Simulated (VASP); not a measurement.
# NaLi3 (P1) in VASP: notebook

NaLi3 is run at these levels: PBEsol; tasks: single point.

Program: VASP 6.6.1. These are calculated values, not measurements. Logs are shortened: lines on timing, memory, paths and dates and some standing lists are left out, and cuts for length are marked.

## (1) The cell of the first run

The typed cell holds 4 atoms: a = 5.680 Å, b = 5.594 Å, c = 5.698 Å, α = 130.17°, β = 130.22°, γ = 73.68°.

## (2) Single point, PBEsol

Contents of INCAR:

```
SYSTEM = NaLi3
ALGO = Normal
EDIFF = 1E-6
ENCUT = 520
GGA = PS
ISIF = 2
ISMEAR = -1
LASPH = .TRUE.
LCHARG = .FALSE.
LREAL = .FALSE.
LWAVE = .FALSE.
NBANDS = 16
NELM = 60
PREC = Accurate
SIGMA = 0.05
```

Contents of KPOINTS:

```
k-points
0
G
  4 4 5
  0 0 0
```

Contents of POSCAR:

```
NaLi3
1.0
   -2.4490600000      2.3832800000      4.5372900000
    2.3154400000     -2.4123400000      4.4852000000
    2.4425000000      2.4057900000     -4.5517700000
Na Li
1 3
Direct
    0.0080500000      0.0272500000      0.0151200000
    0.7716600000      0.2490500000      0.5212300000
    0.2498400000      0.7144700000      0.4580000000
    0.4963700000      0.4937100000      0.9888300000
```

Potentials or basis: VASP PAW PBE potentials, release 64 (Na_pv, Li_sv).

Run with:

```sh
$ cat potpaw_PBE.64/Na_pv/POTCAR potpaw_PBE.64/Li_sv/POTCAR > POTCAR
$ mpirun -np 1 vasp_std > vasp.out
```

OUTCAR:

```text
SYSTEM = NaLi3
   EDIFF = 1E-6
   ENCUT = 520
   GGA = PS
   ISIF = 2
   ISMEAR = -1
   LASPH = .TRUE.
   LREAL = .FALSE.
   NELM = 60
   PREC = Accurate

 ion  position               nearest neighbor table
   1  0.008  0.027  0.015-
   2  0.772  0.249  0.521-
   3  0.250  0.714  0.458-
   4  0.496  0.494  0.989-

  LATTYP: Found a triclinic cell.
 ALAT       =     5.5944316699
 B/A-ratio  =     0.8560469885
 C/A-ratio  =     0.8505618565
 COS(alpha) =     0.0027038463
 COS(beta)  =     0.4032195140
 COS(gamma) =     0.4341923633

  Lattice vectors:

 A1 = (   2.3154400000,  -2.4123400000,   4.4852000000)
 A2 = (   0.0065600000,  -4.7890700000,   0.0144800000)
 A3 = (   4.7579400000,  -0.0065500000,  -0.0665700000)

Analysis of symmetry for initial positions (statically):
=====================================================================
 Subroutine PRICEL returns:
 Original cell was already a primitive cell.

 Routine SETGRP: Setting up the symmetry group for a
 triclinic supercell.

 Subroutine GETGRP returns: Found  1 space group operations
 (whereof  1 operations were pure point group operations)
 out of a pool of  2 trial point group operations.

The static configuration has the point symmetry C_1 .

Analysis of symmetry for dynamics (positions and initial velocities):
=====================================================================
 Subroutine PRICEL returns:
 Original cell was already a primitive cell.

 Routine SETGRP: Setting up the symmetry group for a
 triclinic supercell.

 Subroutine GETGRP returns: Found  1 space group operations
 (whereof  1 operations were pure point group operations)
 out of a pool of  2 trial point group operations.

The dynamic configuration has the point symmetry C_1 .

 Subroutine INISYM returns: Found  1 space group operations
 (whereof  1 operations are pure point group operations),
 and found     1 'primitive' translations

----------------------------------------------------------------------------------------

                                     Primitive cell

  volume of cell :     102.7712

  direct lattice vectors                    reciprocal lattice vectors
    -2.449060000  2.383280000  4.537290000     0.001848451  0.209148573  0.111535158
     2.315440000 -2.412340000  4.485200000     0.211770494  0.000634682  0.113972442
     2.442500000  2.405790000 -4.551770000     0.210515904  0.209108633  0.003791174

  length of vectors
     5.680221737  5.594431670  5.698442060     0.237037199  0.240492957  0.296745243

  position of ions in fractional coordinates (direct lattice)
     0.008050000  0.027250000  0.015120000
     0.771660000  0.249050000  0.521230000
     0.249840000  0.714470000  0.458000000
     0.496370000  0.493710000  0.988830000

  ion indices of the primitive-cell ions
   primitive index   ion index
                 1           1
                 2           2
                 3           3
                 4           4

----------------------------------------------------------------------------------------

 KPOINTS: k-points

Automatic generation of k-mesh.
 Grid dimensions read from file:
 generate k-points for:    4    4    5

 Generating k-lattice:

  Cartesian coordinates                     Fractional coordinates (reciprocal lattice)
     0.000462113  0.052287143  0.027883789     0.250000000  0.000000000  0.000000000
     0.052942623  0.000158670  0.028493110     0.000000000  0.250000000  0.000000000
     0.042103181  0.041821727  0.000758235    -0.000000000  0.000000000  0.200000000

  Length of vectors
     0.059259300  0.060123239  0.059349049

  Shift w.r.t. Gamma in fractional coordinates (k-lattice)
     0.000000000  0.000000000  0.000000000

 Subroutine IBZKPT returns following result:
 ===========================================

 Found     42 irreducible k-points:

 Following reciprocal coordinates:
            Coordinates               Weight
  0.000000  0.000000  0.000000      1.000000
  0.250000 -0.000000  0.000000      2.000000
  0.500000 -0.000000  0.000000      1.000000
 -0.000000  0.250000  0.000000      2.000000
  0.250000  0.250000  0.000000      2.000000
  0.500000  0.250000  0.000000      2.000000
[... 16 lines left out ...]
  0.000000 -0.250000  0.200000      2.000000
  0.250000 -0.250000  0.200000      2.000000
 [... further k-points ...]
   k-points           NKPTS =     42   k-points in BZ     NKDIM =     42   number of bands    NBANDS=     16
   number of dos      NEDOS =    301   number of ions     NIONS =      4
   total plane-waves  NPLWV =  74088
   dimension x,y,z NGX =    42 NGY =   42 NGZ =   42
   dimension x,y,z NGXF=    84 NGYF=   84 NGZF=   84
   ions per type =               1   3
   NGX,Y,Z   is equivalent  to a cutoff of  12.29, 12.48, 12.25 a.u.
   NGXF,Y,Z  is equivalent  to a cutoff of  24.58, 24.96, 24.51 a.u.
 SYSTEM =  NaLi3
   PREC   = accura    normal or accurate (medium, high low for compatibility)
   ISTART =      0    job   : 0-new  1-cont  2-samecut
   ICHARG =      2    charge: 1-file 2-atom 10-const
   ISPIN  =      1    spin polarized calculation?
   LNONCOLLINEAR =      F non collinear calculations
   LSORBIT =      F    spin-orbit coupling
   LASPH  =      T    aspherical Exc in radial PAW
   ENCUT  =  520.0 eV  38.22 Ry    6.18 a.u.  10.56 10.40 10.60*2*pi/ulx,y,z
   NELM   =     60;   NELMIN=  2; NELMDL= -5     # of ELM steps
   EDIFF  = 0.1E-05   stopping-criterion for ELM
   LREAL  =      F    real-space projection
   EDIFFG = 0.1E-04   stopping-criterion for IOM
   NSW    =      0    number of steps for IOM
   IBRION =     -1    ionic relax: 0-MD 1-quasi-New 2-CG
   NFREE  =      0    steps in history (QN), initial steepest desc. (CG)
   ISIF   =      2    stress and relaxation
   ISYM   =      2    0-nonsym 1-usesym 2-fastsym
   POTIM  = 0.5000    time-step for ionic-motion
   TEBEG  =    0.0;   TEEND  =   0.0 temperature during run
   PSTRESS=    0.0 pullay stress
   NELECT =      16.0000    total number of electrons
   NUPDOWN=      -1.0000    fix difference up-down
   EMIN   =  10.00;   EMAX   =-10.00  energy-range for DOS
   EFERMI =   0.00;   METHOD = LEGACY
   ISMEAR =    -1;   SIGMA  =   0.05  broadening in eV -4-tet -1-fermi 0-gaus
   EFERMI_NEDOS =   21; number of points for ismear=-14 and -15
   IALGO  =     38    algorithm
   IMIX   =      4    mixing-type and parameters
     AMIX     =   0.40;   BMIX     =  1.00
     AMIX_MAG =   1.60;   BMIX_MAG =  1.00
  volume/ion in A,a.u.               =      25.69       173.38
  Fermi-wavevector in a.u.,A,eV,Ry     =   0.880693  1.664268 10.552943  0.775619
  Thomas-Fermi vector in A             =   2.001087
   LORBIT       =      0    0 simple, 1 ext, 2 COOP (PROOUT), +10 PAW based schemes
   GGA     = PS    functional components
   LHFCALC =     F    Hartree Fock is set to
   AEXX    =    0.0000 exact exchange contribution
   IVDW    =     0    specifies the selected vdW correction
   LEPSILON=     F    determine dielectric tensor
   LRPA    =     F    only Hartree local field effects (RPA)
 non-spin polarized calculation
  energy-cutoff  :      520.00
  volume of cell :      102.77
 maximum number of plane-waves:      2788
   NGX = 21   NGY = 21   NGZ = 21

 number of electron      16.0000003 magnetization

 Free energy of the ion-electron system (eV)
  ---------------------------------------------------
  ext. energy  EPLUGINS =         0.00000000
  ---------------------------------------------------
  free energy    TOTEN  =        -7.11769780 eV

  energy without entropy =       -7.10216643  energy(sigma->0) =       -7.10993211

 E-fermi :   0.3189     XC(G=0):  -6.7382

 val. band max:        0.3045827757   @ k =   0.2500   0.0000   0.4000
 cond. band min:       0.3333217716   @ k =  -0.0000   0.2500   0.4000
 fundamental gap:      0.0287389959
 Fermi energy:         0.3188781812

 k-point     1 :       0.0000    0.0000    0.0000
  band No.  band energies     occupation
      1     -46.0342      2.00000
      2     -46.0217      2.00000
      3     -45.9675      2.00000
      4     -23.8729      2.00000
      5     -23.8658      2.00000
      6     -23.8613      2.00000
[... 8 lines left out ...]
     15       4.5898      0.00000
     16       6.8580      0.00000

 k-point     2 :       0.2500   -0.0000    0.0000
  band No.  band energies     occupation
      1     -46.0339      2.00000
      2     -46.0218      2.00000
      3     -45.9676      2.00000
      4     -23.8729      2.00000
      5     -23.8664      2.00000
      6     -23.8613      2.00000
[... 8 lines left out ...]
     15       5.8027      0.00000
     16       6.1057      0.00000

 k-point     3 :       0.5000   -0.0000    0.0000
  band No.  band energies     occupation
      1     -46.0337      2.00000
      2     -46.0220      2.00000
      3     -45.9677      2.00000
      4     -23.8729      2.00000
      5     -23.8670      2.00000
      6     -23.8614      2.00000
[... 8 lines left out ...]
     15       6.8639      0.00000
     16       7.8591      0.00000

 k-point     4 :      -0.0000    0.2500    0.0000
  band No.  band energies     occupation
      1     -46.0340      2.00000
      2     -46.0218      2.00000
      3     -45.9676      2.00000
      4     -23.8734      2.00000
      5     -23.8658      2.00000
      6     -23.8615      2.00000
[... 8 lines left out ...]
     15       5.7566      0.00000
     16       6.0777      0.00000
[... 324 lines left out ...]
 k-point    22 :      -0.2500    0.5000    0.2000
  band No.  band energies     occupation
      1     -46.0338      2.00000
      2     -46.0218      2.00000
      3     -45.9677      2.00000
      4     -23.8736      2.00000
      5     -23.8658      2.00000
      6     -23.8617      2.00000
[... 8 lines left out ...]
     15       7.2172      0.00000
     16       7.5591      0.00000

 k-point    23 :       0.0000   -0.2500    0.2000
  band No.  band energies     occupation
      1     -46.0340      2.00000
      2     -46.0218      2.00000
      3     -45.9676      2.00000
      4     -23.8729      2.00000
      5     -23.8662      2.00000
      6     -23.8613      2.00000
[... 8 lines left out ...]
     15       5.8464      0.00000
     16       6.2551      0.00000

 k-point    24 :       0.2500   -0.2500    0.2000
  band No.  band energies     occupation
      1     -46.0337      2.00000
      2     -46.0220      2.00000
      3     -45.9676      2.00000
      4     -23.8729      2.00000
      5     -23.8670      2.00000
      6     -23.8613      2.00000
[... 8 lines left out ...]
     15       6.8093      0.00000
     16       6.9421      0.00000

 [... further k-points ...]

------------------------ aborting loop because EDIFF is reached ----------------------------------------

  FORCE on cell =-STRESS in cart. coord.  units (eV):
  Direction    XX          YY          ZZ          XY          YZ          ZX
  --------------------------------------------------------------------------------------
  -------------------------------------------------------------------------------------
  Total       -0.3727141     -0.3318817     -0.3688183      0.0086017      0.0114992      0.3716495
  in kB       -5.8105188     -5.1739520     -5.7497845      0.1340987      0.1792704      5.7939227
  external PRESSURE =      -5.5780851 kB  Pullay stress =       0.0000000 kB

 VOLUME and BASIS-vectors are now :
 -----------------------------------------------------------------------------
  energy-cutoff  :      520.00
  volume of cell :      102.77
      direct lattice vectors                 reciprocal lattice vectors
    -2.449060000  2.383280000  4.537290000     0.001848451  0.209148573  0.111535158
     2.315440000 -2.412340000  4.485200000     0.211770494  0.000634682  0.113972442
     2.442500000  2.405790000 -4.551770000     0.210515904  0.209108633  0.003791174

 POSITION                                       TOTAL-FORCE (eV/Angst)
 -----------------------------------------------------------------------------------
      0.08031     -0.01018      0.08992        -0.210570      0.040379     -0.144308
     -0.04008      2.49226      2.24577        -0.060902     -0.128506      0.055657
      2.16110     -0.02625      2.25343         0.243465      0.042708      0.080178
      2.34273      2.37091     -0.03436         0.028007      0.045419      0.008472
 -----------------------------------------------------------------------------------
    total drift:                                0.000528      0.000411      0.000765

  FREE ENERGIE OF THE ION-ELECTRON SYSTEM (eV)
  ---------------------------------------------------
  free  energy   TOTEN  =        -7.1176977960 eV

  energy  without entropy=       -7.1021664263  energy(sigma->0) =       -7.10993211
```

Run time: 67 s. Hardware: 1 thread of Intel Xeon 8259CL, shared host; peak memory 0.27 GiB.

Results:

```yaml
Free_energy: -7.1177 eV
Largest_force: 0.260 eV/Å
Band_gap_on_the_k_mesh: zero (bands 8 and 9 overlap by 2.83 eV)
```

Forces in eV/Å, atoms in the order of the input:
```
Na  -0.211  0.040 -0.144
Li  -0.061 -0.129  0.056
Li   0.243  0.043  0.080
Li   0.028  0.045  0.008
```

Caveat: the k points lie up to 0.36 Å⁻¹ apart, too coarse for converged energies and pressures of a metal; the cutoff is under 1.25 times the usual one of these potentials, so pressure, stress and relaxed cells hold a basis-set (Pulay) error; the PAW data sets were made with another functional, which shifts forces and pressure a little.

## (3) Single point, PBEsol

Contents of INCAR:

```
PREC     = Accurate       # precision mode
ENCUT    = 520            # plane-wave cutoff, eV
EDIFF    = 1E-7           # SCF threshold, eV
ISMEAR   = -1             # smearing method
SIGMA    = 0.05           # smearing width, eV
LREAL    = False          # projectors in reciprocal space
LASPH    = True           # aspherical terms in the spheres
NELM     = 60             # most SCF steps
ALGO     = Normal         # electronic algorithm
ISIF     = 2              # what is computed and relaxed
LWAVE    = False          # write WAVECAR
LCHARG   = True           # write CHGCAR
GGA      = PS             # functional
LELF     = True           # ELF
LVHAR    = True         
NBANDS   = 16             # bands
```

Contents of KPOINTS:

```
regular mesh
0
Gamma
  4 4 5
```

POSCAR, as its differences from that of step 2:

```diff
@@ -8,3 +8,3 @@
 Direct
-    0.0080500000      0.0272500000      0.0151200000
+    0.0080592423      0.0283088525      0.0161725795
     0.7716600000      0.2490500000      0.5212300000
```

Potentials or basis: VASP PAW PBE potentials, release 64 (Na_pv, Li_sv).

Run with:

```sh
$ cat potpaw_PBE.64/Na_pv/POTCAR potpaw_PBE.64/Li_sv/POTCAR > POTCAR
$ mpirun -np 1 vasp_std > vasp.out
```

It took 76 s on 1 thread of Intel Xeon 8259CL, shared host; peak memory 0.27 GiB.

The run converged. Its results:

```yaml
Free_energy: -7.1166 eV
Largest_force: 0.265 eV/Å
Band_gap_on_the_k_mesh: zero (bands 8 and 9 overlap by 2.83 eV)
```

Forces on the atoms (eV/Å):
```
Na  -0.217  0.040 -0.146
Li  -0.059 -0.128  0.055
Li   0.245  0.043  0.082
Li   0.031  0.045  0.009
```

Levels at points of the mesh, in eV from the Fermi level:
```csv
k point,band 4,band 5,band 6,band 7,band 8,band 9,band 10,band 11,band 12,band 13
"(0.00, 0.00, 0.00)",-24.19,-24.19,-24.18,-3.36,1.96,2.74,2.83,3.32,3.50,3.54
"(0.50, 0.00, 0.00)",-24.19,-24.19,-24.18,-1.68,-1.47,1.20,1.60,2.95,3.91,5.33
"(0.00, 0.50, 0.00)",-24.19,-24.19,-24.18,-1.61,-1.43,0.98,1.68,3.09,3.49,5.26
"(0.50, 0.50, 0.00)",-24.19,-24.19,-24.18,-0.72,-0.46,0.16,0.37,1.97,2.28,4.73
```

Caveat: the k points lie up to 0.36 Å⁻¹ apart, too coarse for converged energies and pressures of a metal; the cutoff is under 1.25 times the usual one of these potentials, so pressure, stress and relaxed cells hold a basis-set (Pulay) error; the PAW data sets were made with another functional, which shifts forces and pressure a little.

(Continued in part 2 of 2.)

The gap in the log of VASP goes by the Fermi energy; the results here count the filled bands.